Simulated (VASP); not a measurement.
# VRu (Pm-3m) in VASP: relaxation of cell and atoms with PBEsol

Aim: the relaxation of cell and atoms of VRu with PBEsol.

Everything below comes from runs of VASP 6.6.1. Logs are shortened: lines on timing, memory, paths and dates and some standing lists are left out, and cuts for length are marked.

### 1 The cell of the first run

It takes space group Pm-3m (No. 221, cubic). The conventional cell has a = 2.990 Å, b = 2.990 Å, c = 2.990 Å, α = 90.00°, β = 90.00°, γ = 90.00°. Within 3.4 Å of V (site symmetry m-3m) lie 8 Ru at 2.59 Å and 6 V at 2.99 Å. Within 3.4 Å of Ru (site symmetry m-3m) lie 8 V at 2.59 Å and 6 Ru at 2.99 Å.

### 2 Relaxation of cell and atoms, PBEsol, collinear spin, ferromagnetic start, target pressure 2 GPa, at which the enthalpy is minimised

INCAR

```
SYSTEM = VRu
PREC     = Accurate       ! precision mode
ENCUT    = 500            ! plane-wave cutoff, eV
EDIFF    = 1E-7           ! SCF threshold, eV
ISMEAR   = 1              ! smearing method
SIGMA    = 0.1            ! smearing width, eV
LREAL    = .FALSE.        ! projectors in reciprocal space
LASPH    = .TRUE.         ! aspherical terms in the spheres
NELM     = 200            ! most SCF steps
ALGO     = Normal         ! electronic algorithm
ISIF     = 3              ! what is computed and relaxed
LWAVE    = .FALSE.        ! write WAVECAR
LCHARG   = .FALSE.        ! write CHGCAR
ISPIN    = 2              ! spin polarisation
MAGMOM   = 1.5 0          ! initial moments
LORBIT   = 11             ! projections on sites
LMAXMIX  = 4              ! l up to which the mixer works
GGA      = PS             ! functional
IBRION   = 2              ! ionic algorithm
NSW      = 80             ! ionic steps
EDIFFG   = -0.01          ! ionic threshold
PSTRESS  = 20.0         
GGA_COMPAT= .FALSE.      
NELMIN   = 4
```

KPOINTS

```
regular mesh
0
G
  6 6 6
  0 0 0
```

POSCAR

```
VRu
1.0
    2.9900000000      0.0000000000      0.0000000000
    0.0000000000      2.9900000000      0.0000000000
    0.0000000000      0.0000000000      2.9900000000
V Ru
1 1
Direct
    0.5000000000      0.5000000000      0.5000000000
    0.0000000000      0.0000000000      0.0000000000
```

Potentials or basis: VASP PAW PBE potentials, release 64 (V_sv, Ru_pv).

The run is started by

```bash
$ cat potpaw_PBE.64/V_sv/POTCAR potpaw_PBE.64/Ru_pv/POTCAR > POTCAR
$ mpirun -np 1 vasp_std > vasp.out
```

OUTCAR:

```text
SYSTEM = VRu
   PREC = Accurate
   ENCUT = 500
   EDIFF = 1E-7
   ISMEAR = 1
   LREAL = .FALSE.
   LASPH = .TRUE.
   NELM = 200
   ISIF = 3
   ISPIN = 2
   LORBIT = 11
   GGA = PS
   IBRION = 2
   NSW = 80
   EDIFFG = -0.01
   PSTRESS = 20.0
   NELMIN = 4

 ion  position               nearest neighbor table
   1  0.500  0.500  0.500-   2 2.59   2 2.59   2 2.59   2 2.59   2 2.59   2 2.59   2 2.59   2 2.59

   2  0.000  0.000  0.000-   1 2.59   1 2.59   1 2.59   1 2.59   1 2.59   1 2.59   1 2.59   1 2.59

  LATTYP: Found a simple cubic cell.
 ALAT       =     2.9900000000

  Lattice vectors:

 A1 = (   2.9900000000,   0.0000000000,   0.0000000000)
 A2 = (   0.0000000000,   2.9900000000,   0.0000000000)
 A3 = (   0.0000000000,   0.0000000000,   2.9900000000)

Analysis of symmetry for initial positions (statically):
=====================================================================
 Subroutine PRICEL returns:
 Original cell was already a primitive cell.

 Routine SETGRP: Setting up the symmetry group for a
 simple cubic supercell.

 Subroutine GETGRP returns: Found 48 space group operations
 (whereof 48 operations were pure point group operations)
 out of a pool of 48 trial point group operations.

The static configuration has the point symmetry O_h .

Analysis of symmetry for dynamics (positions and initial velocities):
=====================================================================
 Subroutine PRICEL returns:
 Original cell was already a primitive cell.

 Routine SETGRP: Setting up the symmetry group for a
 simple cubic supercell.

 Subroutine GETGRP returns: Found 48 space group operations
 (whereof 48 operations were pure point group operations)
 out of a pool of 48 trial point group operations.

The dynamic configuration has the point symmetry O_h .

Analysis of structural, dynamic, and magnetic symmetry:
=====================================================================
 Subroutine PRICEL returns:
 Original cell was already a primitive cell.

 Routine SETGRP: Setting up the symmetry group for a
 simple cubic supercell.

 Subroutine GETGRP returns: Found 48 space group operations
 (whereof 48 operations were pure point group operations)
 out of a pool of 48 trial point group operations.

The overall configuration has the point symmetry O_h .

 Subroutine INISYM returns: Found 48 space group operations
 (whereof 48 operations are pure point group operations),
 and found     1 'primitive' translations

----------------------------------------------------------------------------------------

                                     Primitive cell

  volume of cell :      26.7309

  direct lattice vectors                    reciprocal lattice vectors
     2.990000000  0.000000000  0.000000000     0.334448161  0.000000000  0.000000000
     0.000000000  2.990000000  0.000000000     0.000000000  0.334448161  0.000000000
     0.000000000  0.000000000  2.990000000     0.000000000  0.000000000  0.334448161

  length of vectors
     2.990000000  2.990000000  2.990000000     0.334448161  0.334448161  0.334448161

  position of ions in fractional coordinates (direct lattice)
     0.500000000  0.500000000  0.500000000
     0.000000000  0.000000000  0.000000000

  ion indices of the primitive-cell ions
   primitive index   ion index
                 1           1
                 2           2

----------------------------------------------------------------------------------------

 KPOINTS: regular mesh

Automatic generation of k-mesh.
 Grid dimensions read from file:
 generate k-points for:    6    6    6

 Generating k-lattice:

  Cartesian coordinates                     Fractional coordinates (reciprocal lattice)
     0.055741360  0.000000000  0.000000000     0.166666667  0.000000000  0.000000000
     0.000000000  0.055741360  0.000000000     0.000000000  0.166666667  0.000000000
     0.000000000  0.000000000  0.055741360     0.000000000  0.000000000  0.166666667

  Length of vectors
     0.055741360  0.055741360  0.055741360

  Shift w.r.t. Gamma in fractional coordinates (k-lattice)
     0.000000000  0.000000000  0.000000000

 Subroutine IBZKPT returns following result:
 ===========================================

 Found     20 irreducible k-points:

 Following reciprocal coordinates:
            Coordinates               Weight
  0.000000  0.000000  0.000000      1.000000
  0.166667  0.000000  0.000000      6.000000
  0.333333  0.000000  0.000000      6.000000
  0.500000  0.000000  0.000000      3.000000
  0.166667  0.166667  0.000000     12.000000
  0.333333  0.166667  0.000000     24.000000
[... 12 lines left out ...]
  0.500000  0.500000  0.333333      6.000000
  0.500000  0.500000  0.500000      1.000000
   k-points           NKPTS =     20   k-points in BZ     NKDIM =     20   number of bands    NBANDS=     18
   number of dos      NEDOS =    301   number of ions     NIONS =      2
   total plane-waves  NPLWV =  13824
   dimension x,y,z NGX =    24 NGY =   24 NGZ =   24
   dimension x,y,z NGXF=    48 NGYF=   48 NGZF=   48
   ions per type =               1   1
   NGX,Y,Z   is equivalent  to a cutoff of  13.34, 13.34, 13.34 a.u.
   NGXF,Y,Z  is equivalent  to a cutoff of  26.69, 26.69, 26.69 a.u.
 SYSTEM =  VRu
   PREC   = accura    normal or accurate (medium, high low for compatibility)
   ISTART =      0    job   : 0-new  1-cont  2-samecut
   ICHARG =      2    charge: 1-file 2-atom 10-const
   ISPIN  =      2    spin polarized calculation?
   LNONCOLLINEAR =      F non collinear calculations
   LSORBIT =      F    spin-orbit coupling
   LASPH  =      T    aspherical Exc in radial PAW
   ENCUT  =  500.0 eV  36.75 Ry    6.06 a.u.   5.45  5.45  5.45*2*pi/ulx,y,z
   NELM   =    200;   NELMIN=  4; NELMDL= -5     # of ELM steps
   EDIFF  = 0.1E-06   stopping-criterion for ELM
   LREAL  =      F    real-space projection
   EDIFFG = -.1E-01   stopping-criterion for IOM
   NSW    =     80    number of steps for IOM
   IBRION =      2    ionic relax: 0-MD 1-quasi-New 2-CG
   NFREE  =      1    steps in history (QN), initial steepest desc. (CG)
   ISIF   =      3    stress and relaxation
   ISYM   =      2    0-nonsym 1-usesym 2-fastsym
   POTIM  = 0.5000    time-step for ionic-motion
   TEBEG  =    0.0;   TEEND  =   0.0 temperature during run
   PSTRESS=   20.0 pullay stress
   NELECT =      27.0000    total number of electrons
   NUPDOWN=      -1.0000    fix difference up-down
   EMIN   =  10.00;   EMAX   =-10.00  energy-range for DOS
   EFERMI =   0.00;   METHOD = LEGACY
   ISMEAR =     1;   SIGMA  =   0.10  broadening in eV -4-tet -1-fermi 0-gaus
   EFERMI_NEDOS =   21; number of points for ismear=-14 and -15
   IALGO  =     38    algorithm
   IMIX   =      4    mixing-type and parameters
     AMIX     =   0.40;   BMIX     =  1.00
     AMIX_MAG =   1.60;   BMIX_MAG =  1.00
  volume/ion in A,a.u.               =      13.37        90.19
  Fermi-wavevector in a.u.,A,eV,Ry     =   1.642574  3.104014 36.709182  2.698049
  Thomas-Fermi vector in A             =   2.732853
   LORBIT       =     11    0 simple, 1 ext, 2 COOP (PROOUT), +10 PAW based schemes
   GGA     = PS    functional components
   LHFCALC =     F    Hartree Fock is set to
   AEXX    =    0.0000 exact exchange contribution
   IVDW    =     0    specifies the selected vdW correction
   LEPSILON=     F    determine dielectric tensor
   LRPA    =     F    only Hartree local field effects (RPA)
 conjugate gradient relaxation of ions
 spin polarized calculation
 Methfessel and Paxton  Order N= 1 SIGMA  =   0.10
  energy-cutoff  :      500.00
  volume of cell :       26.73
 maximum number of plane-waves:       695
 NGX is ok and might be reduce to    24
   NGX = 11   NGY = 11   NGZ = 11

--------------------------------------- Ionic step        1  -------------------------------------------

 number of electron      26.9999991 magnetization       0.2873296

 Free energy of the ion-electron system (eV)
  ---------------------------------------------------
  ext. energy  EPLUGINS =         0.00000000
  ---------------------------------------------------
  free energy    TOTEN  =       -20.23353872 eV

  energy without entropy =      -20.23507688  energy(sigma->0) =      -20.23405144

------------------------ aborting loop because EDIFF is reached ----------------------------------------

  FORCE on cell =-STRESS in cart. coord.  units (eV):
  Direction    XX          YY          ZZ          XY          YZ          ZX
  --------------------------------------------------------------------------------------
  -------------------------------------------------------------------------------------
  Total       -0.8842526     -0.8842526     -0.8842526      0.0000000      0.0000000     -0.0000000
  in kB      -52.9996930    -52.9996930    -52.9996930      0.0000000      0.0000000     -0.0000000
  external PRESSURE =     -72.9996930 kB  Pullay stress =      20.0000000 kB

 VOLUME and BASIS-vectors are now :
 -----------------------------------------------------------------------------
  energy-cutoff  :      500.00
  volume of cell :       26.73
      direct lattice vectors                 reciprocal lattice vectors
     2.990000000  0.000000000  0.000000000     0.334448161  0.000000000  0.000000000
     0.000000000  2.990000000  0.000000000     0.000000000  0.334448161  0.000000000
     0.000000000  0.000000000  2.990000000     0.000000000  0.000000000  0.334448161
[... 84 lines left out ...]
  FREE ENERGIE OF THE ION-ELECTRON SYSTEM (eV)
  ---------------------------------------------------
  free  energy   TOTEN  =       -20.2415045162 eV

  energy  without entropy=      -20.2425874628  energy(sigma->0) =      -20.24186550

  enthalpy is  TOTEN    =       -19.9165182296 eV   P V=        0.3249862866

--------------------------------------- Ionic step        4  -------------------------------------------

 number of electron      27.0000001 magnetization       0.2602493

 Free energy of the ion-electron system (eV)
  ---------------------------------------------------
  ext. energy  EPLUGINS =         0.00000000
  ---------------------------------------------------
  free energy    TOTEN  =       -20.24131828 eV

  energy without entropy =      -20.24240081  energy(sigma->0) =      -20.24167912

 E-fermi :  12.4684     XC(G=0): -13.9149

 val. band max:       12.4472931227   @ k =   0.3333   0.3333   0.0000
 cond. band min:      12.5191745961   @ k =   0.3333   0.1667   0.0000
 fundamental gap:      0.0718814734
 Fermi energy:        12.4683518664

 spin component 1

 k-point     1 :       0.0000    0.0000    0.0000
  band No.  band energies     occupation
      1     -52.2276      1.00000
      2     -30.8158      1.00000
      3     -30.8158      1.00000
      4     -30.8158      1.00000
      5     -26.0610      1.00000
      6     -26.0610      1.00000
[... 10 lines left out ...]
     17      14.7271      0.00000
     18      14.7271      0.00000
[... 379 lines left out ...]
 k-point    20 :       0.5000    0.5000    0.5000
  band No.  band energies     occupation
      1     -52.1732      1.00000
      2     -30.9671      1.00000
      3     -30.9671      1.00000
      4     -30.9671      1.00000
      5     -26.2559      1.00000
      6     -26.2559      1.00000
[... 10 lines left out ...]
     17      14.0371     -0.00000
     18      22.3045      0.00000
 Fermi energy:        12.4683518664

 spin component 2

 k-point     1 :       0.0000    0.0000    0.0000
  band No.  band energies     occupation
      1     -51.9815      1.00000
      2     -30.8201      1.00000
      3     -30.8201      1.00000
      4     -30.8201      1.00000
      5     -25.8188      1.00000
      6     -25.8188      1.00000
[... 10 lines left out ...]
     17      14.9006      0.00000
     18      14.9006      0.00000
[... 419 lines left out ...]
 POSITION                                       TOTAL-FORCE (eV/Angst)
 -----------------------------------------------------------------------------------
      1.48160      1.48160      1.48160         0.000000      0.000000      0.000000
      0.00000      0.00000      0.00000        -0.000000     -0.000000      0.000000
 -----------------------------------------------------------------------------------
    total drift:                                0.000000      0.000000     -0.000000

  FREE ENERGIE OF THE ION-ELECTRON SYSTEM (eV)
  ---------------------------------------------------
  free  energy   TOTEN  =       -20.2413182773 eV

  energy  without entropy=      -20.2424008111  energy(sigma->0) =      -20.24167912

  enthalpy is  TOTEN    =       -19.9165280422 eV   P V=        0.3247902350

 reached required accuracy - stopping structural energy minimisation

 total charge

# of ion       s       p       d       tot
------------------------------------------
    1        2.344   6.279   3.043  11.666
    2        0.420   6.322   6.025  12.766
--------------------------------------------------
tot          2.764  12.601   9.068  24.433

 magnetization (x)

# of ion       s       p       d       tot
------------------------------------------
    1        0.004   0.002   0.245   0.250
    2       -0.000   0.003  -0.012  -0.010
--------------------------------------------------
tot          0.003   0.004   0.233   0.241
```

It took 64 s on 1 thread of Intel Xeon 8481C, shared host; peak memory 0.16 GiB.

Results:

```yaml
Free_energy: -20.2413 eV
Relaxed_volume: 13.01 Å³/atom
Relaxed_cell: a = 2.963 Å, b = 2.963 Å, c = 2.963 Å, α = 90.00°, β = 90.00°, γ = 90.00°
Space_group_after_relaxing_to_0.1_Å: Pm-3m (No. 221)
Energy_change_on_relaxing_the_run_minimises_the_enthalpy: -3.9 meV/atom
Ionic_steps: 4
Pressure_after_relaxing: 2.0 GPa
Net_moment: 0.26 μB per cell
Site_moments: V +0.25; Ru -0.01 μB
Valence_electrons_inside_the_program's_atomic_spheres: V 11.67; Ru 12.77
```

Step by step:
```csv
step,energy change (eV),largest force (eV/Å),pressure (GPa),volume (Å³)
1,0.0000,0.0000,-5.30,26.73
2,0.1074,0.0000,22.55,24.44
3,-0.0080,0.0000,1.81,26.03
4,-0.0078,0.0000,1.98,26.02
```

Final structure:
```cif
data_structure
_symmetry_space_group_name_H-M 'P 1'
_symmetry_Int_Tables_number 1
_cell_length_a 2.9632
_cell_length_b 2.9632
_cell_length_c 2.9632
_cell_angle_alpha 90.000
_cell_angle_beta 90.000
_cell_angle_gamma 90.000
_cell_volume 26.02
loop_
_atom_site_label
_atom_site_type_symbol
_atom_site_fract_x
_atom_site_fract_y
_atom_site_fract_z
_atom_site_occupancy
V1 V 0.50000 0.50000 0.50000 1
Ru1 Ru 0.00000 0.00000 0.00000 1
```

Caveat: the cell is relaxed towards a set pressure, so the run minimises the enthalpy, not the energy; a moment this small can come from the mesh or the smearing; the PAW data sets were made with another functional, which shifts forces and pressure a little.
